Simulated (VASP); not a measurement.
# CsHSO3 (R3m) in VASP: single point with PBEsol

Aim: the single point of CsHSO3 with PBEsol.

Program: VASP 6.6.1. These are calculated values, not measurements. Logs are shortened: lines on timing, memory, paths and dates and some standing lists are left out, and cuts for length are marked.

### 1 The cell of the first run

The structure is trigonal, space group R3m (No. 160). The conventional cell has a = 6.502 Å, b = 6.502 Å, c = 8.575 Å, α = 90.00°, β = 90.00°, γ = 120.00°. Cs (site symmetry 3m) has 12 O at 3.28 to 3.69 Å and 7 H at 3.42 to 4.40 Å and 7 S at 3.80 to 4.21 Å within 4.5 Å. H (site symmetry 3m) has 1 S at 1.36 Å within 1.8 Å. S (site symmetry 3m) has 1 H at 1.36 Å and 3 O at 1.47 Å within 1.8 Å. Within 2.0 Å of O (site symmetry m) lie 1 S at 1.47 Å.

### 2 Single point, PBEsol

File INCAR:

```
SYSTEM = CsHSO3
PREC = Accurate ; ENCUT = 600
EDIFF = 1E-6 ; ISMEAR = 0
SIGMA = 0.1 ; LREAL = .FALSE.
LASPH = .TRUE. ; NELM = 120
ALGO = Normal ; ISIF = 2
LWAVE = .FALSE. ; LCHARG = .FALSE.
GGA = PS ; NBANDS = 26
GGA_COMPAT = .FALSE.
```

File KPOINTS:

```
Automatic mesh
0
G
  6 6 6
  0 0 0
```

File POSCAR:

```
CsHSO3
1.0
    3.2512451267      1.8771072491      2.8582066899
   -3.2512451267      1.8771072491      2.8582066899
    0.0000000000     -3.7542144982      2.8582066899
Cs H S O
1 1 1 3
Direct
    0.9956860000      0.9956860000      0.9956860000
    0.5973730000      0.5973730000      0.5973730000
    0.4392470000      0.4392470000      0.4392470000
    0.5191900000      0.1409150000      0.5191900000
    0.5191900000      0.5191900000      0.1409150000
    0.1409150000      0.5191900000      0.5191900000
```

Potentials or basis: VASP PAW PBE potentials, release 64 (Cs_sv, H, S, O).

Command:

```sh
cat potpaw_PBE.64/Cs_sv/POTCAR potpaw_PBE.64/H/POTCAR potpaw_PBE.64/S/POTCAR potpaw_PBE.64/O/POTCAR > POTCAR
mpirun -np 1 vasp_std > vasp.out
```

OUTCAR:

```text
SYSTEM = CsHSO3
   PREC = Accurate
   ENCUT = 600
   EDIFF = 1E-6
   ISMEAR = 0
   LREAL = .FALSE.
   LASPH = .TRUE.
   NELM = 120
   ISIF = 2
   GGA = PS

 ion  position               nearest neighbor table
   1  0.996  0.996  0.996-
   2  0.597  0.597  0.597-   3 1.36
   3  0.439  0.439  0.439-   2 1.36   5 1.47   4 1.47   6 1.47
   4  0.519  0.141  0.519-   3 1.47
   5  0.519  0.519  0.141-   3 1.47
   6  0.141  0.519  0.519-   3 1.47

  LATTYP: Found a trigonal (rhomboedric) cell.
 ALAT       =     4.7184183770
 COS(alpha) =     0.0504091291

  Lattice vectors:

 A1 = (   3.2512451267,   1.8771072491,   2.8582066899)
 A2 = (  -3.2512451267,   1.8771072491,   2.8582066899)
 A3 = (   0.0000000000,  -3.7542144982,   2.8582066899)

Analysis of symmetry for initial positions (statically):
=====================================================================
 Subroutine PRICEL returns:
 Original cell was already a primitive cell.

 Routine SETGRP: Setting up the symmetry group for a
 trigonal (rhombohedral) supercell.

 Subroutine GETGRP returns: Found  6 space group operations
 (whereof  6 operations were pure point group operations)
 out of a pool of 12 trial point group operations.

The static configuration has the point symmetry C_3v.

Analysis of symmetry for dynamics (positions and initial velocities):
=====================================================================
 Subroutine PRICEL returns:
 Original cell was already a primitive cell.

 Routine SETGRP: Setting up the symmetry group for a
 trigonal (rhombohedral) supercell.

 Subroutine GETGRP returns: Found  6 space group operations
 (whereof  6 operations were pure point group operations)
 out of a pool of 12 trial point group operations.

The dynamic configuration has the point symmetry C_3v.

 Subroutine INISYM returns: Found  6 space group operations
 (whereof  6 operations are pure point group operations),
 and found     1 'primitive' translations

----------------------------------------------------------------------------------------

                                     Primitive cell

  volume of cell :     104.6607

  direct lattice vectors                    reciprocal lattice vectors
     3.251245127  1.877107249  2.858206690     0.153787236  0.088789102  0.116623243
    -3.251245127  1.877107249  2.858206690    -0.153787236  0.088789102  0.116623243
     0.000000000 -3.754214498  2.858206690     0.000000000 -0.177578204  0.116623243

  length of vectors
     4.718418377  4.718418377  4.718418377     0.212449992  0.212449992  0.212449992

  position of ions in fractional coordinates (direct lattice)
     0.995686000  0.995686000  0.995686000
     0.597373000  0.597373000  0.597373000
     0.439247000  0.439247000  0.439247000
     0.519190000  0.140915000  0.519190000
     0.519190000  0.519190000  0.140915000
     0.140915000  0.519190000  0.519190000

  ion indices of the primitive-cell ions
   primitive index   ion index
                 1           1
                 2           2
                 3           3
                 4           4
                 5           5
                 6           6

----------------------------------------------------------------------------------------

 KPOINTS: Automatic mesh

Automatic generation of k-mesh.
 Grid dimensions read from file:
 generate k-points for:    6    6    6

 Generating k-lattice:

  Cartesian coordinates                     Fractional coordinates (reciprocal lattice)
     0.025631206  0.014798184  0.019437207     0.166666667  0.000000000  0.000000000
    -0.025631206  0.014798184  0.019437207     0.000000000  0.166666667  0.000000000
     0.000000000 -0.029596367  0.019437207     0.000000000  0.000000000  0.166666667

  Length of vectors
     0.035408332  0.035408332  0.035408332

  Shift w.r.t. Gamma in fractional coordinates (k-lattice)
     0.000000000  0.000000000  0.000000000

 Subroutine IBZKPT returns following result:
 ===========================================

 Found     32 irreducible k-points:

 Following reciprocal coordinates:
            Coordinates               Weight
  0.000000  0.000000  0.000000      1.000000
  0.166667  0.000000 -0.000000      6.000000
  0.333333 -0.000000 -0.000000      6.000000
  0.500000  0.000000  0.000000      3.000000
  0.166667  0.166667 -0.000000      6.000000
  0.333333  0.166667  0.000000     12.000000
[... 16 lines left out ...]
  0.500000  0.500000  0.166667      6.000000
 -0.333333  0.500000  0.166667     12.000000
 [... further k-points ...]
   k-points           NKPTS =     32   k-points in BZ     NKDIM =     32   number of bands    NBANDS=     26
   number of dos      NEDOS =    301   number of ions     NIONS =      6
   total plane-waves  NPLWV =  64000
   dimension x,y,z NGX =    40 NGY =   40 NGZ =   40
   dimension x,y,z NGXF=    80 NGYF=   80 NGZF=   80
   ions per type =               1   1   1   3
   NGX,Y,Z   is equivalent  to a cutoff of  14.09, 14.09, 14.09 a.u.
   NGXF,Y,Z  is equivalent  to a cutoff of  28.19, 28.19, 28.19 a.u.
 SYSTEM =  CsHSO3
   PREC   = accura    normal or accurate (medium, high low for compatibility)
   ISTART =      0    job   : 0-new  1-cont  2-samecut
   ICHARG =      2    charge: 1-file 2-atom 10-const
   ISPIN  =      1    spin polarized calculation?
   LNONCOLLINEAR =      F non collinear calculations
   LSORBIT =      F    spin-orbit coupling
   LASPH  =      T    aspherical Exc in radial PAW
   ENCUT  =  600.0 eV  44.10 Ry    6.64 a.u.   9.42  9.42  9.42*2*pi/ulx,y,z
   NELM   =    120;   NELMIN=  2; NELMDL= -5     # of ELM steps
   EDIFF  = 0.1E-05   stopping-criterion for ELM
   LREAL  =      F    real-space projection
   EDIFFG = 0.1E-04   stopping-criterion for IOM
   NSW    =      0    number of steps for IOM
   IBRION =     -1    ionic relax: 0-MD 1-quasi-New 2-CG
   NFREE  =      0    steps in history (QN), initial steepest desc. (CG)
   ISIF   =      2    stress and relaxation
   ISYM   =      2    0-nonsym 1-usesym 2-fastsym
   POTIM  = 0.5000    time-step for ionic-motion
   TEBEG  =    0.0;   TEEND  =   0.0 temperature during run
   PSTRESS=    0.0 pullay stress
   NELECT =      34.0000    total number of electrons
   NUPDOWN=      -1.0000    fix difference up-down
   EMIN   =  10.00;   EMAX   =-10.00  energy-range for DOS
   EFERMI =   0.00;   METHOD = LEGACY
   ISMEAR =     0;   SIGMA  =   0.10  broadening in eV -4-tet -1-fermi 0-gaus
   EFERMI_NEDOS =   21; number of points for ismear=-14 and -15
   IALGO  =     38    algorithm
   IMIX   =      4    mixing-type and parameters
     AMIX     =   0.40;   BMIX     =  1.00
     AMIX_MAG =   1.60;   BMIX_MAG =  1.00
  volume/ion in A,a.u.               =      17.44       117.71
  Fermi-wavevector in a.u.,A,eV,Ry     =   1.125399  2.126696 17.232094  1.266523
  Thomas-Fermi vector in A             =   2.262076
   LORBIT       =      0    0 simple, 1 ext, 2 COOP (PROOUT), +10 PAW based schemes
   GGA     = PS    functional components
   LHFCALC =     F    Hartree Fock is set to
   AEXX    =    0.0000 exact exchange contribution
   IVDW    =     0    specifies the selected vdW correction
   LEPSILON=     F    determine dielectric tensor
   LRPA    =     F    only Hartree local field effects (RPA)
 non-spin polarized calculation
 Gauss-broadening in eV      SIGMA  =   0.10
  energy-cutoff  :      600.00
  volume of cell :      104.66
 maximum number of plane-waves:      3518
 NGX is ok and might be reduce to    40
   NGX = 19   NGY = 19   NGZ = 19

 number of electron      33.9999987 magnetization

 Free energy of the ion-electron system (eV)
  ---------------------------------------------------
  ext. energy  EPLUGINS =         0.00000000
  ---------------------------------------------------
  free energy    TOTEN  =       -33.05522219 eV

  energy without entropy =      -33.05522219  energy(sigma->0) =      -33.05522219

 E-fermi :   0.0353     XC(G=0):  -8.6310

 val. band max:       -0.3989608139   @ k =   0.5000   0.5000   0.5000
 cond. band min:       5.3640566821   @ k =   0.5000   0.5000   0.5000
 fundamental gap:      5.7630174960
 Fermi energy:         0.0353317338

 k-point     1 :       0.0000    0.0000    0.0000
  band No.  band energies     occupation
      1     -22.3579      2.00000
      2     -19.2827      2.00000
      3     -18.7123      2.00000
      4     -18.7123      2.00000
      5      -9.3307      2.00000
      6      -7.2657      2.00000
[... 18 lines left out ...]
     25       9.3030      0.00000
     26       9.3030      0.00000

 k-point     2 :       0.1667    0.0000   -0.0000
  band No.  band energies     occupation
      1     -22.3493      2.00000
      2     -19.2945      2.00000
      3     -18.7115      2.00000
      4     -18.7111      2.00000
      5      -9.4048      2.00000
      6      -7.2389      2.00000
[... 18 lines left out ...]
     25       9.3547      0.00000
     26       9.4294      0.00000

 k-point     3 :       0.3333   -0.0000   -0.0000
  band No.  band energies     occupation
      1     -22.3320      2.00000
      2     -19.3188      2.00000
      3     -18.7099      2.00000
      4     -18.7081      2.00000
      5      -9.5381      2.00000
      6      -7.1976      2.00000
[... 18 lines left out ...]
     25       9.3619      0.00000
     26       9.4092      0.00000

 k-point     4 :       0.5000    0.0000    0.0000
  band No.  band energies     occupation
      1     -22.3232      2.00000
      2     -19.3313      2.00000
      3     -18.7091      2.00000
      4     -18.7064      2.00000
      5      -9.5988      2.00000
      6      -7.1790      2.00000
[... 18 lines left out ...]
     25       9.3091      0.00000
     26       9.3444      0.00000

 k-point     5 :       0.1667    0.1667   -0.0000
  band No.  band energies     occupation
      1     -22.3422      2.00000
      2     -19.2905      2.00000
      3     -18.7273      2.00000
      4     -18.7078      2.00000
      5      -9.4835      2.00000
      6      -7.1299      2.00000
[... 18 lines left out ...]
     25       9.1776      0.00000
     26       9.5870      0.00000

 k-point     6 :       0.3333    0.1667    0.0000
  band No.  band energies     occupation
      1     -22.3260      2.00000
      2     -19.3020      2.00000
      3     -18.7331      2.00000
      4     -18.7091      2.00000
      5      -9.6148      2.00000
      6      -7.0502      2.00000
[... 427 lines left out ...]
 k-point    21 :      -0.3333    0.3333    0.1667
  band No.  band energies     occupation
      1     -22.3042      2.00000
      2     -19.2967      2.00000
      3     -18.7401      2.00000
      4     -18.7312      2.00000
      5      -9.8013      2.00000
      6      -6.9809      2.00000
[... 18 lines left out ...]
     25       9.2532      0.00000
     26       9.4646      0.00000

 k-point    22 :      -0.1667    0.3333    0.1667
  band No.  band energies     occupation
      1     -22.3179      2.00000
      2     -19.3064      2.00000
      3     -18.7357      2.00000
      4     -18.7118      2.00000
      5      -9.6711      2.00000
      6      -7.0429      2.00000
[... 18 lines left out ...]
     25       9.0496      0.00000
     26       9.5026      0.00000

 k-point    23 :       0.5000    0.5000    0.1667
  band No.  band energies     occupation
      1     -22.2919      2.00000
      2     -19.2686      2.00000
      3     -18.7706      2.00000
      4     -18.7418      2.00000
      5      -9.9196      2.00000
      6      -6.8314      2.00000
[... 18 lines left out ...]
     25       9.7687      0.00000
     26      10.5040      0.00000

 k-point    24 :      -0.3333    0.5000    0.1667
  band No.  band energies     occupation
      1     -22.2977      2.00000
      2     -19.2820      2.00000
      3     -18.7570      2.00000
      4     -18.7371      2.00000
      5      -9.8538      2.00000
      6      -6.8520      2.00000
[... 18 lines left out ...]
     25       9.4199      0.00000
     26       9.8155      0.00000

 [... further k-points ...]

------------------------ aborting loop because EDIFF is reached ----------------------------------------

  FORCE on cell =-STRESS in cart. coord.  units (eV):
  Direction    XX          YY          ZZ          XY          YZ          ZX
  --------------------------------------------------------------------------------------
  -------------------------------------------------------------------------------------
  Total       -1.3930391     -1.3930391     -0.0383913      0.0000000      0.0000000      0.0000000
  in kB      -21.3250572    -21.3250572     -0.5877060      0.0000000      0.0000000      0.0000000
  external PRESSURE =     -14.4126068 kB  Pullay stress =       0.0000000 kB

 VOLUME and BASIS-vectors are now :
 -----------------------------------------------------------------------------
  energy-cutoff  :      600.00
  volume of cell :      104.66
      direct lattice vectors                 reciprocal lattice vectors
     3.251245127  1.877107249  2.858206690     0.153787236  0.088789102  0.116623243
    -3.251245127  1.877107249  2.858206690    -0.153787236  0.088789102  0.116623243
     0.000000000 -3.754214498  2.858206690     0.000000000 -0.177578204  0.116623243

 POSITION                                       TOTAL-FORCE (eV/Angst)
 -----------------------------------------------------------------------------------
      0.00000      0.00000      8.53763        -0.000000      0.000000     -0.020898
      0.00000      0.00000      5.12225        -0.000000      0.000000      0.149141
      0.00000      0.00000      3.76638        -0.000000      0.000000     -0.160374
      1.22986     -0.71006      3.37067        -0.149103      0.086085      0.010710
      0.00000      1.42013      3.37067        -0.000000     -0.172169      0.010710
     -1.22986     -0.71006      3.37067         0.149103      0.086085      0.010710
 -----------------------------------------------------------------------------------
    total drift:                               -0.000000      0.000000     -0.001215

  FREE ENERGIE OF THE ION-ELECTRON SYSTEM (eV)
  ---------------------------------------------------
  free  energy   TOTEN  =       -33.0552221877 eV

  energy  without entropy=      -33.0552221877  energy(sigma->0) =      -33.05522219
```

It took 78 s on 1 thread of Intel Xeon 8481C, shared host; peak memory 0.3 GiB.

What came out:

```yaml
Free_energy: -33.0552 eV
Pressure: -1.4 GPa
Largest_force: 0.173 eV/Å
Band_gap_on_the_k_mesh: 5.76 eV
```

Forces in eV/Å, atoms in the order of the input:
```
Cs   0.000  0.000 -0.021
H    0.000  0.000  0.149
S    0.000  0.000 -0.160
O   -0.149  0.086  0.011
O    0.000 -0.172  0.011
O    0.149  0.086  0.011
```

Caveat: the PAW data sets were made with another functional, which shifts forces and pressure a little; spin-orbit coupling is left out, which moves the levels of the heavy elements. A k mesh can miss the band edges.
